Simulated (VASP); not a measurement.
# Ca3GeN (Pm-3m) in VASP: single point with r2SCAN

Aim: the single point of Ca3GeN with r2SCAN.

Program: VASP 6.6.1. These are calculated values, not measurements. Logs are shortened: lines on timing, memory, paths and dates and some standing lists are left out, and cuts for length are marked.

### 1 The cell of the first run

It takes space group Pm-3m (No. 221, cubic). The conventional cell has a = 4.769 Å, b = 4.769 Å, c = 4.769 Å, α = 90.00°, β = 90.00°, γ = 90.00°. N (site symmetry m-3m) has 6 Ca at 2.38 Å within 3.1 Å. Ge (site symmetry m-3m) has 12 Ca at 3.37 Å and 8 N at 4.13 Å within 4.4 Å. Within 3.1 Å of Ca (site symmetry 4/mmm) lie 2 N at 2.38 Å.

### 2 Single point, r2SCAN

Input file POSCAR:

```
Ca3GeN
1.0
    4.7690420000      0.0000000000      0.0000000000
    0.0000000000      4.7690420000      0.0000000000
    0.0000000000      0.0000000000      4.7690420000
N Ge Ca
1 1 3
Direct
    0.5000000000      0.5000000000      0.5000000000
    0.0000000000      0.0000000000      0.0000000000
    0.0000000000      0.5000000000      0.5000000000
    0.5000000000      0.0000000000      0.5000000000
    0.5000000000      0.5000000000      0.0000000000
```

Input file INCAR.step1:

```
ALGO = Normal ; EDIFF = 1E-4
ENCUT = 520 ; GGA = PE
ISMEAR = -1 ; LASPH = T
LCHARG = F ; LREAL = F
LWAVE = T ; NBANDS = 32
NELM = 60 ; PREC = Accurate
SIGMA = 0.0321
```

Input file INCAR.step2:

```
ALGO = Normal ; EDIFF = 1E-6
ENCUT = 520 ; ISIF = 2
ISMEAR = -1 ; ISTART = 1
LASPH = T ; LCHARG = F
LMIXTAU = T ; LREAL = F
LWAVE = F ; METAGGA = R2SCAN
NBANDS = 32 ; NELM = 60
PREC = Accurate ; SIGMA = 0.0321
```

Input file KPOINTS:

```
k-points
0
Gamma
  7 7 7
```

Potentials or basis: VASP PAW PBE potentials, release 64 (N, Ge_d, Ca_sv).

Launch:

```console
$ cat potpaw_PBE.64/N/POTCAR potpaw_PBE.64/Ge_d/POTCAR potpaw_PBE.64/Ca_sv/POTCAR > POTCAR
$ cp INCAR.step1 INCAR
$ mpirun -np 1 vasp_std > vasp.out
$ cp INCAR.step2 INCAR
$ mpirun -np 1 vasp_std > vasp.out
```

OUTCAR:

```text
EDIFF = 1E-6
   ENCUT = 520
   ISIF = 2
   ISMEAR = -1
   ISTART = 1
   LASPH = T
   LREAL = F
   METAGGA = R2SCAN
   NELM = 60
   PREC = Accurate

 ion  position               nearest neighbor table
   1  0.500  0.500  0.500-   3 2.38   4 2.38   5 2.38   5 2.38   4 2.38   3 2.38
   2  0.000  0.000  0.000-
   3  0.000  0.500  0.500-   1 2.38   1 2.38
   4  0.500  0.000  0.500-   1 2.38   1 2.38
   5  0.500  0.500  0.000-   1 2.38   1 2.38

  LATTYP: Found a simple cubic cell.
 ALAT       =     4.7690420000

  Lattice vectors:

 A1 = (   4.7690420000,   0.0000000000,   0.0000000000)
 A2 = (   0.0000000000,   4.7690420000,   0.0000000000)
 A3 = (   0.0000000000,   0.0000000000,   4.7690420000)

Analysis of symmetry for initial positions (statically):
=====================================================================
 Subroutine PRICEL returns:
 Original cell was already a primitive cell.

 Routine SETGRP: Setting up the symmetry group for a
 simple cubic supercell.

 Subroutine GETGRP returns: Found 48 space group operations
 (whereof 48 operations were pure point group operations)
 out of a pool of 48 trial point group operations.

The static configuration has the point symmetry O_h .

Analysis of symmetry for dynamics (positions and initial velocities):
=====================================================================
 Subroutine PRICEL returns:
 Original cell was already a primitive cell.

 Routine SETGRP: Setting up the symmetry group for a
 simple cubic supercell.

 Subroutine GETGRP returns: Found 48 space group operations
 (whereof 48 operations were pure point group operations)
 out of a pool of 48 trial point group operations.

The dynamic configuration has the point symmetry O_h .

 Subroutine INISYM returns: Found 48 space group operations
 (whereof 48 operations are pure point group operations),
 and found     1 'primitive' translations

----------------------------------------------------------------------------------------

                                     Primitive cell

  volume of cell :     108.4660

  direct lattice vectors                    reciprocal lattice vectors
     4.769042000  0.000000000  0.000000000     0.209685719  0.000000000  0.000000000
     0.000000000  4.769042000  0.000000000     0.000000000  0.209685719  0.000000000
     0.000000000  0.000000000  4.769042000     0.000000000  0.000000000  0.209685719

  length of vectors
     4.769042000  4.769042000  4.769042000     0.209685719  0.209685719  0.209685719

  position of ions in fractional coordinates (direct lattice)
     0.500000000  0.500000000  0.500000000
     0.000000000  0.000000000  0.000000000
     0.000000000  0.500000000  0.500000000
     0.500000000  0.000000000  0.500000000
     0.500000000  0.500000000  0.000000000

  ion indices of the primitive-cell ions
   primitive index   ion index
                 1           1
                 2           2
                 3           3
                 4           4
                 5           5

----------------------------------------------------------------------------------------

 KPOINTS: k-points

Automatic generation of k-mesh.
 Grid dimensions read from file:
 generate k-points for:    7    7    7

 Generating k-lattice:

  Cartesian coordinates                     Fractional coordinates (reciprocal lattice)
     0.029955103  0.000000000  0.000000000     0.142857143  0.000000000  0.000000000
     0.000000000  0.029955103  0.000000000     0.000000000  0.142857143  0.000000000
     0.000000000  0.000000000  0.029955103     0.000000000  0.000000000  0.142857143

  Length of vectors
     0.029955103  0.029955103  0.029955103

  Shift w.r.t. Gamma in fractional coordinates (k-lattice)
     0.000000000  0.000000000  0.000000000

 Subroutine IBZKPT returns following result:
 ===========================================

 Found     20 irreducible k-points:

 Following reciprocal coordinates:
            Coordinates               Weight
  0.000000  0.000000  0.000000      1.000000
  0.142857  0.000000  0.000000      6.000000
  0.285714  0.000000  0.000000      6.000000
  0.428571  0.000000  0.000000      6.000000
  0.142857  0.142857  0.000000     12.000000
  0.285714  0.142857  0.000000     24.000000
[... 12 lines left out ...]
  0.428571  0.428571  0.285714     24.000000
  0.428571  0.428571  0.428571      8.000000
   k-points           NKPTS =     20   k-points in BZ     NKDIM =     20   number of bands    NBANDS=     32
   number of dos      NEDOS =    301   number of ions     NIONS =      5
   total plane-waves  NPLWV =  46656
   dimension x,y,z NGX =    36 NGY =   36 NGZ =   36
   dimension x,y,z NGXF=    72 NGYF=   72 NGZF=   72
   ions per type =               1   1   3
   NGX,Y,Z   is equivalent  to a cutoff of  12.55, 12.55, 12.55 a.u.
   NGXF,Y,Z  is equivalent  to a cutoff of  25.10, 25.10, 25.10 a.u.
 SYSTEM =  unknown system
   PREC   = accura    normal or accurate (medium, high low for compatibility)
   ISTART =      1    job   : 0-new  1-cont  2-samecut
   ICHARG =      0    charge: 1-file 2-atom 10-const
   ISPIN  =      1    spin polarized calculation?
   LNONCOLLINEAR =      F non collinear calculations
   LSORBIT =      F    spin-orbit coupling
   LASPH  =      T    aspherical Exc in radial PAW
   ENCUT  =  520.0 eV  38.22 Ry    6.18 a.u.   8.87  8.87  8.87*2*pi/ulx,y,z
   NELM   =     60;   NELMIN=  2; NELMDL=  0     # of ELM steps
   EDIFF  = 0.1E-05   stopping-criterion for ELM
   LREAL  =      F    real-space projection
   EDIFFG = 0.1E-04   stopping-criterion for IOM
   NSW    =      0    number of steps for IOM
   IBRION =     -1    ionic relax: 0-MD 1-quasi-New 2-CG
   NFREE  =      0    steps in history (QN), initial steepest desc. (CG)
   ISIF   =      2    stress and relaxation
   ISYM   =      2    0-nonsym 1-usesym 2-fastsym
   POTIM  = 0.5000    time-step for ionic-motion
   TEBEG  =    0.0;   TEEND  =   0.0 temperature during run
   PSTRESS=    0.0 pullay stress
   NELECT =      49.0000    total number of electrons
   NUPDOWN=      -1.0000    fix difference up-down
   EMIN   =  10.00;   EMAX   =-10.00  energy-range for DOS
   EFERMI =   0.00;   METHOD = LEGACY
   ISMEAR =    -1;   SIGMA  =   0.03  broadening in eV -4-tet -1-fermi 0-gaus
   EFERMI_NEDOS =   21; number of points for ismear=-14 and -15
   IALGO  =     38    algorithm
   IMIX   =      4    mixing-type and parameters
     AMIX     =   0.40;   BMIX     =  1.00
     AMIX_MAG =   1.60;   BMIX_MAG =  1.00
  volume/ion in A,a.u.               =      21.69       146.39
  Fermi-wavevector in a.u.,A,eV,Ry     =   1.256153  2.373784 21.468894  1.577919
  Thomas-Fermi vector in A             =   2.389874
   LORBIT       =      0    0 simple, 1 ext, 2 COOP (PROOUT), +10 PAW based schemes
   METAGGA = R2SCAN    functional components
   LHFCALC =     F    Hartree Fock is set to
   AEXX    =    0.0000 exact exchange contribution
   IVDW    =     0    specifies the selected vdW correction
   LEPSILON=     F    determine dielectric tensor
   LRPA    =     F    only Hartree local field effects (RPA)
 non-spin polarized calculation
  energy-cutoff  :      520.00
  volume of cell :      108.47
 maximum number of plane-waves:      2947
 NGX is ok and might be reduce to    36
   NGX = 17   NGY = 17   NGZ = 17

 number of electron      48.9999981 magnetization

 Free energy of the ion-electron system (eV)
  ---------------------------------------------------
  ext. energy  EPLUGINS =         0.00000000
  ---------------------------------------------------
  free energy    TOTEN  =       -48.41372567 eV

  energy without entropy =      -48.39899646  energy(sigma->0) =      -48.40636107

 E-fermi :   3.0963     XC(G=0): -10.2028

 val. band max:        3.0912918633   @ k =   0.2857   0.1429   0.1429
 cond. band min:       3.1122163856   @ k =   0.2857   0.1429   0.0000
 fundamental gap:      0.0209245224
 Fermi energy:         3.0962542021

 k-point     1 :       0.0000    0.0000    0.0000
  band No.  band energies     occupation
      1     -38.3131      2.00000
      2     -38.2155      2.00000
      3     -38.2155      2.00000
      4     -20.5587      2.00000
      5     -20.5587      2.00000
      6     -20.5587      2.00000
[... 24 lines left out ...]
     31       6.2730      0.00000
     32       8.6121      0.00000

 k-point     2 :       0.1429    0.0000    0.0000
  band No.  band energies     occupation
      1     -38.3088      2.00000
      2     -38.2197      2.00000
      3     -38.2155      2.00000
      4     -20.5590      2.00000
      5     -20.5590      2.00000
      6     -20.5587      2.00000
[... 24 lines left out ...]
     31       6.9630      0.00000
     32       8.4426      0.00000

 k-point     3 :       0.2857    0.0000    0.0000
  band No.  band energies     occupation
      1     -38.2971      2.00000
      2     -38.2311      2.00000
      3     -38.2153      2.00000
      4     -20.5598      2.00000
      5     -20.5598      2.00000
      6     -20.5587      2.00000
[... 24 lines left out ...]
     31       7.8249      0.00000
     32       8.0342      0.00000

 k-point     4 :       0.4286    0.0000    0.0000
  band No.  band energies     occupation
      1     -38.2834      2.00000
      2     -38.2446      2.00000
      3     -38.2152      2.00000
      4     -20.5604      2.00000
      5     -20.5604      2.00000
      6     -20.5587      2.00000
[... 24 lines left out ...]
     31       8.0592      0.00000
     32       8.0592      0.00000

 k-point     5 :       0.1429    0.1429    0.0000
  band No.  band energies     occupation
      1     -38.3046      2.00000
      2     -38.2215      2.00000
      3     -38.2176      2.00000
      4     -20.5593      2.00000
      5     -20.5591      2.00000
      6     -20.5590      2.00000
[... 444 lines left out ...]
     31       7.5940      0.00000
     32       8.5935      0.00000

 k-point    18 :       0.4286    0.2857    0.2857
  band No.  band energies     occupation
      1     -38.2625      2.00000
      2     -38.2444      2.00000
      3     -38.2345      2.00000
      4     -20.5596      2.00000
      5     -20.5596      2.00000
      6     -20.5595      2.00000
[... 24 lines left out ...]
     31       7.9642      0.00000
     32       8.3323      0.00000

 k-point    19 :       0.4286    0.4286    0.2857
  band No.  band energies     occupation
      1     -38.2543      2.00000
      2     -38.2453      2.00000
      3     -38.2414      2.00000
      4     -20.5595      2.00000
      5     -20.5595      2.00000
      6     -20.5591      2.00000
[... 24 lines left out ...]
     31       8.0536      0.00000
     32       8.0900      0.00000

 k-point    20 :       0.4286    0.4286    0.4286
  band No.  band energies     occupation
      1     -38.2501      2.00000
      2     -38.2452      2.00000
      3     -38.2452      2.00000
      4     -20.5591      2.00000
      5     -20.5590      2.00000
      6     -20.5590      2.00000
[... 24 lines left out ...]
     31       7.8406      0.00000
     32       8.0436      0.00000

------------------------ aborting loop because EDIFF is reached ----------------------------------------

  FORCE on cell =-STRESS in cart. coord.  units (eV):
  Direction    XX          YY          ZZ          XY          YZ          ZX
  --------------------------------------------------------------------------------------
  -------------------------------------------------------------------------------------
  Total        0.9045480      0.9045480      0.9045480      0.0000000      0.0000000      0.0000000
  in kB       13.3613011     13.3613011     13.3613011      0.0000000      0.0000000      0.0000000
  external PRESSURE =      13.3613011 kB  Pullay stress =       0.0000000 kB

 VOLUME and BASIS-vectors are now :
 -----------------------------------------------------------------------------
  energy-cutoff  :      520.00
  volume of cell :      108.47
      direct lattice vectors                 reciprocal lattice vectors
     4.769042000  0.000000000  0.000000000     0.209685719  0.000000000  0.000000000
     0.000000000  4.769042000  0.000000000     0.000000000  0.209685719  0.000000000
     0.000000000  0.000000000  4.769042000     0.000000000  0.000000000  0.209685719

 POSITION                                       TOTAL-FORCE (eV/Angst)
 -----------------------------------------------------------------------------------
      2.38452      2.38452      2.38452         0.000000      0.000000      0.000000
      0.00000      0.00000      0.00000         0.000000      0.000000      0.000000
      0.00000      2.38452      2.38452         0.000000      0.000000      0.000000
      2.38452      0.00000      2.38452         0.000000      0.000000      0.000000
      2.38452      2.38452      0.00000         0.000000      0.000000      0.000000
 -----------------------------------------------------------------------------------
    total drift:                                0.000000      0.000000      0.000000

  FREE ENERGIE OF THE ION-ELECTRON SYSTEM (eV)
  ---------------------------------------------------
  free  energy   TOTEN  =       -48.4137256740 eV

  energy  without entropy=      -48.3989964560  energy(sigma->0) =      -48.40636107
```

Run time: 2.7 min. Hardware: 1 thread of Intel Xeon Platinum 8259CL at 2.50GHz (Skylake/Cascade Lake), shared host; peak memory 0.25 GiB.

What came out:

```yaml
Free_energy: -48.4137 eV
Pressure: 1.3 GPa
Band_gap_on_the_k_mesh: zero (an odd number of electrons rules out a gap without spin polarisation)
```

Levels at points of the mesh, in eV from the Fermi level:
```
           k point  band 23  band 24  band 25  band 26  band 27  band 28
(0.00, 0.00, 0.00)     1.10     1.10     1.10     1.48     1.48     2.58
```

Caveat: the PAW data sets were made with another functional, which shifts forces and pressure a little.
